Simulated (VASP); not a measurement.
# BaMgF4 (P6/mmm) in VASP: a series of runs, part 2 of 2

VASP 6.6.1. The steps go on from the part before.

## 3. Relaxation of cell and atoms, PBE

Input file INCAR:

```
PREC = Accurate
ENCUT = 600
EDIFF = 1E-6
ISMEAR = 0
SIGMA = 0.02
LREAL = F
LASPH = T
NELM = 100
ALGO = Normal
ISIF = 3
LWAVE = F
LCHARG = F
GGA = PE
IBRION = 2
NSW = 100
EDIFFG = -0.01
```

Input file KPOINTS:

```
regular mesh
0
Gamma
  9 9 4
```

Input file POSCAR:

```
BaMgF4
1.0
    3.9536110743      0.0000000000      0.0000000000
   -1.9768055371      3.4239276270      0.0000000000
    0.0000000000      0.0000000000      6.1070091595
Ba Mg F
1 1 4
Direct
    0.0000000000      0.0000000000      0.5000000000
    0.0000000000      0.0000000000      0.0000000000
    0.3333333333      0.6666666667      0.7747730498
    0.3333333333      0.6666666667      0.2252269502
    0.6666666667      0.3333333333      0.7747730498
    0.6666666667      0.3333333333      0.2252269502
```

Potentials or basis: VASP PAW PBE potentials, release 64 (Ba_sv, Mg, F).

Command:

```
$ cat potpaw_PBE.64/Ba_sv/POTCAR potpaw_PBE.64/Mg/POTCAR potpaw_PBE.64/F/POTCAR > POTCAR
$ mpirun -np 1 vasp_std > vasp.out
```

OUTCAR:

```text
PREC = Accurate
   ENCUT = 600
   EDIFF = 1E-6
   ISMEAR = 0
   LREAL = F
   LASPH = T
   NELM = 100
   ISIF = 3
   GGA = PE
   IBRION = 2
   NSW = 100
   EDIFFG = -0.01

 ion  position               nearest neighbor table
   1  0.000  0.000  0.500-   3 2.83   4 2.83   5 2.83   6 2.83   3 2.83   4 2.83   5 2.83   6 2.83
                             5 2.83   6 2.83   3 2.83   4 2.83   2 3.05   2 3.05
   2  0.000  0.000  0.000-   3 2.67   4 2.67   5 2.67   6 2.67   3 2.67   4 2.67   5 2.67   6 2.67
                             5 2.67   6 2.67   3 2.67   4 2.67   1 3.05   1 3.05
   3  0.333  0.667  0.775-   2 2.67   2 2.67   2 2.67   1 2.83   1 2.83   1 2.83
   4  0.333  0.667  0.225-   2 2.67   2 2.67   2 2.67   1 2.83   1 2.83   1 2.83
   5  0.667  0.333  0.775-   2 2.67   2 2.67   2 2.67   1 2.83   1 2.83   1 2.83
   6  0.667  0.333  0.225-   2 2.67   2 2.67   2 2.67   1 2.83   1 2.83   1 2.83

  LATTYP: Found a hexagonal cell.
 ALAT       =     3.9536110743
 C/A-ratio  =     1.5446661406

  Lattice vectors:

 A1 = (   3.9536110743,   0.0000000000,   0.0000000000)
 A2 = (  -1.9768055371,   3.4239276270,   0.0000000000)
 A3 = (   0.0000000000,   0.0000000000,   6.1070091595)

Analysis of symmetry for initial positions (statically):
=====================================================================
 Subroutine PRICEL returns:
 Original cell was already a primitive cell.

 Routine SETGRP: Setting up the symmetry group for a
 hexagonal supercell.

 Subroutine GETGRP returns: Found 24 space group operations
 (whereof 24 operations were pure point group operations)
 out of a pool of 24 trial point group operations.

The static configuration has the point symmetry D_6h.

Analysis of symmetry for dynamics (positions and initial velocities):
=====================================================================
 Subroutine PRICEL returns:
 Original cell was already a primitive cell.

 Routine SETGRP: Setting up the symmetry group for a
 hexagonal supercell.
[... 140 lines left out ...]
   AEXX    =    0.0000 exact exchange contribution
   IVDW    =     0    specifies the selected vdW correction
   LEPSILON=     F    determine dielectric tensor
   LRPA    =     F    only Hartree local field effects (RPA)
 conjugate gradient relaxation of ions
 non-spin polarized calculation
 Gauss-broadening in eV      SIGMA  =   0.02
  energy-cutoff  :      600.00
  volume of cell :       82.67
 maximum number of plane-waves:      2787
 NGX is ok and might be reduce to    32
   NGX = 15   NGY = 15   NGZ = 25

--------------------------------------- Ionic step        1  -------------------------------------------

 number of electron      40.0000006 magnetization

 Free energy of the ion-electron system (eV)
  ---------------------------------------------------
  ext. energy  EPLUGINS =         0.00000000
  ---------------------------------------------------
  free energy    TOTEN  =       -26.62912236 eV

  energy without entropy =      -26.62912236  energy(sigma->0) =      -26.62912236

------------------------ aborting loop because EDIFF is reached ----------------------------------------

  FORCE on cell =-STRESS in cart. coord.  units (eV):
  Direction    XX          YY          ZZ          XY          YZ          ZX
  --------------------------------------------------------------------------------------
  -------------------------------------------------------------------------------------
  Total        0.2426160      0.2426160      0.3331815      0.0000000     -0.0000000      0.0000000
  in kB        4.7020030      4.7020030      6.4572013      0.0000000     -0.0000000      0.0000000
  external PRESSURE =       5.2870691 kB  Pullay stress =       0.0000000 kB
[... 187 lines left out ...]
--------------------------------------- Ionic step        6  -------------------------------------------

 number of electron      40.0000002 magnetization

 Free energy of the ion-electron system (eV)
  ---------------------------------------------------
  ext. energy  EPLUGINS =         0.00000000
  ---------------------------------------------------
  free energy    TOTEN  =       -26.63115979 eV

  energy without entropy =      -26.63115979  energy(sigma->0) =      -26.63115979

 E-fermi :   1.3057     XC(G=0):  -9.9263

 val. band max:        1.1935076804   @ k =   0.3333   0.3333   0.0000
 cond. band min:       3.6708865995   @ k =   0.0000   0.0000   0.0000
 fundamental gap:      2.4773789191
 Fermi energy:         1.3057050501

 k-point     1 :       0.0000    0.0000    0.0000
  band No.  band energies     occupation
      1     -24.5465      2.00000
      2     -20.0419      2.00000
      3     -20.0346      2.00000
      4     -18.6113      2.00000
      5     -18.4807      2.00000
      6      -9.6587      2.00000
[... 637 lines left out ...]
     23       8.4303      0.00000
     24       8.4303      0.00000

 [... further k-points ...]

------------------------ aborting loop because EDIFF is reached ----------------------------------------

  FORCE on cell =-STRESS in cart. coord.  units (eV):
  Direction    XX          YY          ZZ          XY          YZ          ZX
  --------------------------------------------------------------------------------------
  -------------------------------------------------------------------------------------
  Total        0.0084352      0.0084352     -0.0278544      0.0000000     -0.0000000     -0.0000000
  in kB        0.1624407      0.1624407     -0.5364057      0.0000000     -0.0000000     -0.0000000
  external PRESSURE =      -0.0705081 kB  Pullay stress =       0.0000000 kB
[... 21 lines left out ...]
  FREE ENERGIE OF THE ION-ELECTRON SYSTEM (eV)
  ---------------------------------------------------
  free  energy   TOTEN  =       -26.6311597912 eV

  energy  without entropy=      -26.6311597912  energy(sigma->0) =      -26.63115979

 reached required accuracy - stopping structural energy minimisation
```

CONTCAR:

```text
BaMgF4
   1.00000000000000
     3.9586955636848637    0.0000000000000736   -0.0000000000000000
    -1.9793477817923040    3.4283309239724225   -0.0000000000000000
     0.0000000000000000    0.0000000000000000    6.1302211576318344
  Ba              Mg              F
     1     1     4
Direct
     0.0000000000000000    0.0000000000000000    0.5000000000000000
     0.0000000000000000    0.0000000000000000    0.0000000000000000
     0.3333333332999970    0.6666666667000030    0.7761628728722244
     0.3333333332999970    0.6666666667000030    0.2238371271277757
     0.6666666667000030    0.3333333332999970    0.7761628728722244
     0.6666666667000030    0.3333333332999970    0.2238371271277757

  0.00000000E+00  0.00000000E+00  0.00000000E+00
  0.00000000E+00  0.00000000E+00  0.00000000E+00
  0.00000000E+00  0.00000000E+00  0.00000000E+00
  0.00000000E+00  0.00000000E+00  0.00000000E+00
  0.00000000E+00  0.00000000E+00  0.00000000E+00
  0.00000000E+00  0.00000000E+00  0.00000000E+00
```

It took 1.8 min on 1 thread of Intel Xeon 6975P-C (Granite Rapids), shared host; peak memory 0.28 GiB.

Results:

```yaml
Free_energy: -26.6312 eV
Relaxed_volume: 13.87 Å³/atom
Relaxed_cell: a = 3.959 Å, b = 3.959 Å, c = 6.130 Å, α = 90.00°, β = 90.00°, γ = 120.00°
Space_group_after_relaxing_to_0.1_Å: P6/mmm (No. 191)
Energy_gained_by_relaxing: 0.3 meV/atom
Ionic_steps: 6
Pressure_after_relaxing: 0.0 GPa
Largest_force_after_relaxing: 0.003 eV/Å
Band_gap_on_the_k_mesh: 2.48 eV (least direct gap 3.39 eV)
```

Forces on the atoms (eV/Å):
```
Ba   0.000  0.000  0.000
Mg   0.000  0.000  0.000
F    0.000  0.000  0.003
F    0.000  0.000 -0.003
F    0.000  0.000  0.003
F    0.000  0.000 -0.003
```

Step by step:
| step | energy change (eV) | largest force (eV/Å) | pressure (GPa) | volume (Å³) |
| --- | --- | --- | --- | --- |
| 1 | 0.0000 | 0.0649 | 0.53 | 82.67 |
| 2 | -0.0016 | 0.0339 | 0.01 | 83.22 |
| 3 | -0.0017 | 0.0269 | -0.11 | 83.35 |
| 4 | -0.0019 | 0.0193 | -0.06 | 83.29 |
| 5 | -0.0020 | 0.0128 | -0.01 | 83.24 |
| 6 | -0.0020 | 0.0034 | -0.01 | 83.20 |

Final structure:
```cif
data_structure
_symmetry_space_group_name_H-M 'P 1'
_symmetry_Int_Tables_number 1
_cell_length_a 3.9587
_cell_length_b 3.9587
_cell_length_c 6.1302
_cell_angle_alpha 90.000
_cell_angle_beta 90.000
_cell_angle_gamma 120.000
_cell_volume 83.20
loop_
_atom_site_label
_atom_site_type_symbol
_atom_site_fract_x
_atom_site_fract_y
_atom_site_fract_z
_atom_site_occupancy
Ba1 Ba 0.00000 0.00000 0.50000 1
Mg1 Mg 0.00000 0.00000 0.00000 1
F1 F 0.33333 0.66667 0.77616 1
F2 F 0.33333 0.66667 0.22384 1
F3 F 0.66667 0.33333 0.77616 1
F4 F 0.66667 0.33333 0.22384 1
```

Caveat: spin-orbit coupling is left out, which moves the levels of the heavy elements. A k mesh can miss the band edges.

## 4. Single point, PBE

This run uses another cell than the first one, of 13.69 Å³/atom.

Input file INCAR:

```
PREC = Accurate
ENCUT = 520
EDIFF = 1E-7
ISMEAR = 0
SIGMA = 0.1
LREAL = False
LASPH = True
NELM = 100
ALGO = Normal
ISIF = 2
LWAVE = False
LCHARG = True
GGA = PE
LELF = True
LVHAR = True
NBANDS = 29
```

Input file KPOINTS:

```
Automatic mesh
0
Gamma
  6 6 4
```

Input file POSCAR:

```
BaMgF4
1.0
    3.6311725000      0.0000000000      0.0000000000
   -1.8155862500      3.1446876300      0.0000000000
    0.0000000000      0.0000000000      7.1914593600
Ba Mg F
1 1 4
Direct
    0.0000000000      0.0000000000      0.5000000000
    0.0000000000      0.0000000000      0.0000000000
    0.3333333300      0.6666666700      0.7531560100
    0.3333333300      0.6666666700      0.2468439900
    0.6666666700      0.3333333300      0.7531560100
    0.6666666700      0.3333333300      0.2468439900
```

Command:

```
$ cat potpaw_PBE.64/Ba_sv/POTCAR potpaw_PBE.64/Mg/POTCAR potpaw_PBE.64/F/POTCAR > POTCAR
$ mpirun -np 1 vasp_std > vasp.out
```

It took 25 s on 1 thread of Intel Xeon 6975P-C (Granite Rapids), shared host; peak memory 0.22 GiB.

The run converged. Its results:

```yaml
Free_energy: -23.6694 eV
Pressure: 11.1 GPa
Largest_force: 0.932 eV/Å
Band_gap_on_the_k_mesh: 0.45 eV (least direct gap 1.63 eV)
```

Forces in eV/Å, atoms in the order of the input:
```
Ba   0.000  0.000  0.000
Mg   0.000  0.000  0.000
F    0.000  0.000  0.932
F    0.000  0.000 -0.932
F    0.000  0.000  0.932
F    0.000  0.000 -0.932
```

Stress tensor (GPa, compression positive):
```
 31.85   0.00   0.00
  0.00  31.85   0.00
  0.00   0.00 -30.48
```

Levels at points of the mesh, in eV from the valence-band top:
```
           k point  band 17  band 18  band 19  band 20  band 21  band 22  band 23  band 24
(0.00, 0.00, 0.00)    -1.50    -1.50    -1.18    -1.18     0.45     2.99     5.19     5.19
(0.50, 0.00, 0.00)    -1.56    -1.43    -0.41    -0.36     2.85     3.33     4.40     7.18
(0.00, 0.00, 0.50)    -1.54    -1.54    -1.14    -1.14     1.15     3.00     5.20     5.22
(0.50, 0.00, 0.50)    -1.64    -1.40    -0.40    -0.37     3.01     3.40     4.15     6.36
```

Caveat: the stress differs along the axes, from -30 to 32 GPa; semilocal functionals underestimate gaps, and a narrow one can read as zero; spin-orbit coupling is left out, which moves the levels of the heavy elements.

## 5. The runs side by side

| task | cell | k mesh | cutoff (eV) | smearing | gap on the mesh (eV) | pressure (GPa) | largest force (eV/Å) |
| --- | --- | --- | --- | --- | --- | --- | --- |
| single point | a = 3.954, b = 3.954, c = 6.107 Å, angles 90.0, 90.0, 120.0°, 6 atoms, atomic positions A | 9 × 9 × 4 | 520 | gaussian 0.02 eV | 2.49 | 0.6 | 0.06 |
| relaxation of cell and atoms | relaxed from a = 3.954, b = 3.954, c = 6.107 Å, angles 90.0, 90.0, 120.0°, 6 atoms, atomic positions A | 9 × 9 × 4 | 600 | gaussian 0.02 eV | 2.48 | 0.0 | - |
| single point | a = 3.631, b = 3.631, c = 7.191 Å, angles 90.0, 90.0, 120.0°, 6 atoms, atomic positions B | 6 × 6 × 4 | 520 | gaussian 0.1 eV | 0.45 | 11.1 | 0.93 |

Alike in all rows: level PBE; potentials or basis VASP PAW PBE potentials, release 64 (Ba_sv, Mg, F); no spin polarisation.

Caveats: spin-orbit coupling is left out, which moves the levels of the heavy elements; the stress differs along the axes, from -30 to 32 GPa (at least some runs); semilocal functionals underestimate gaps, and a narrow one can read as zero (at least some runs).

Absolute energies hang on the potentials; compare differences alone.
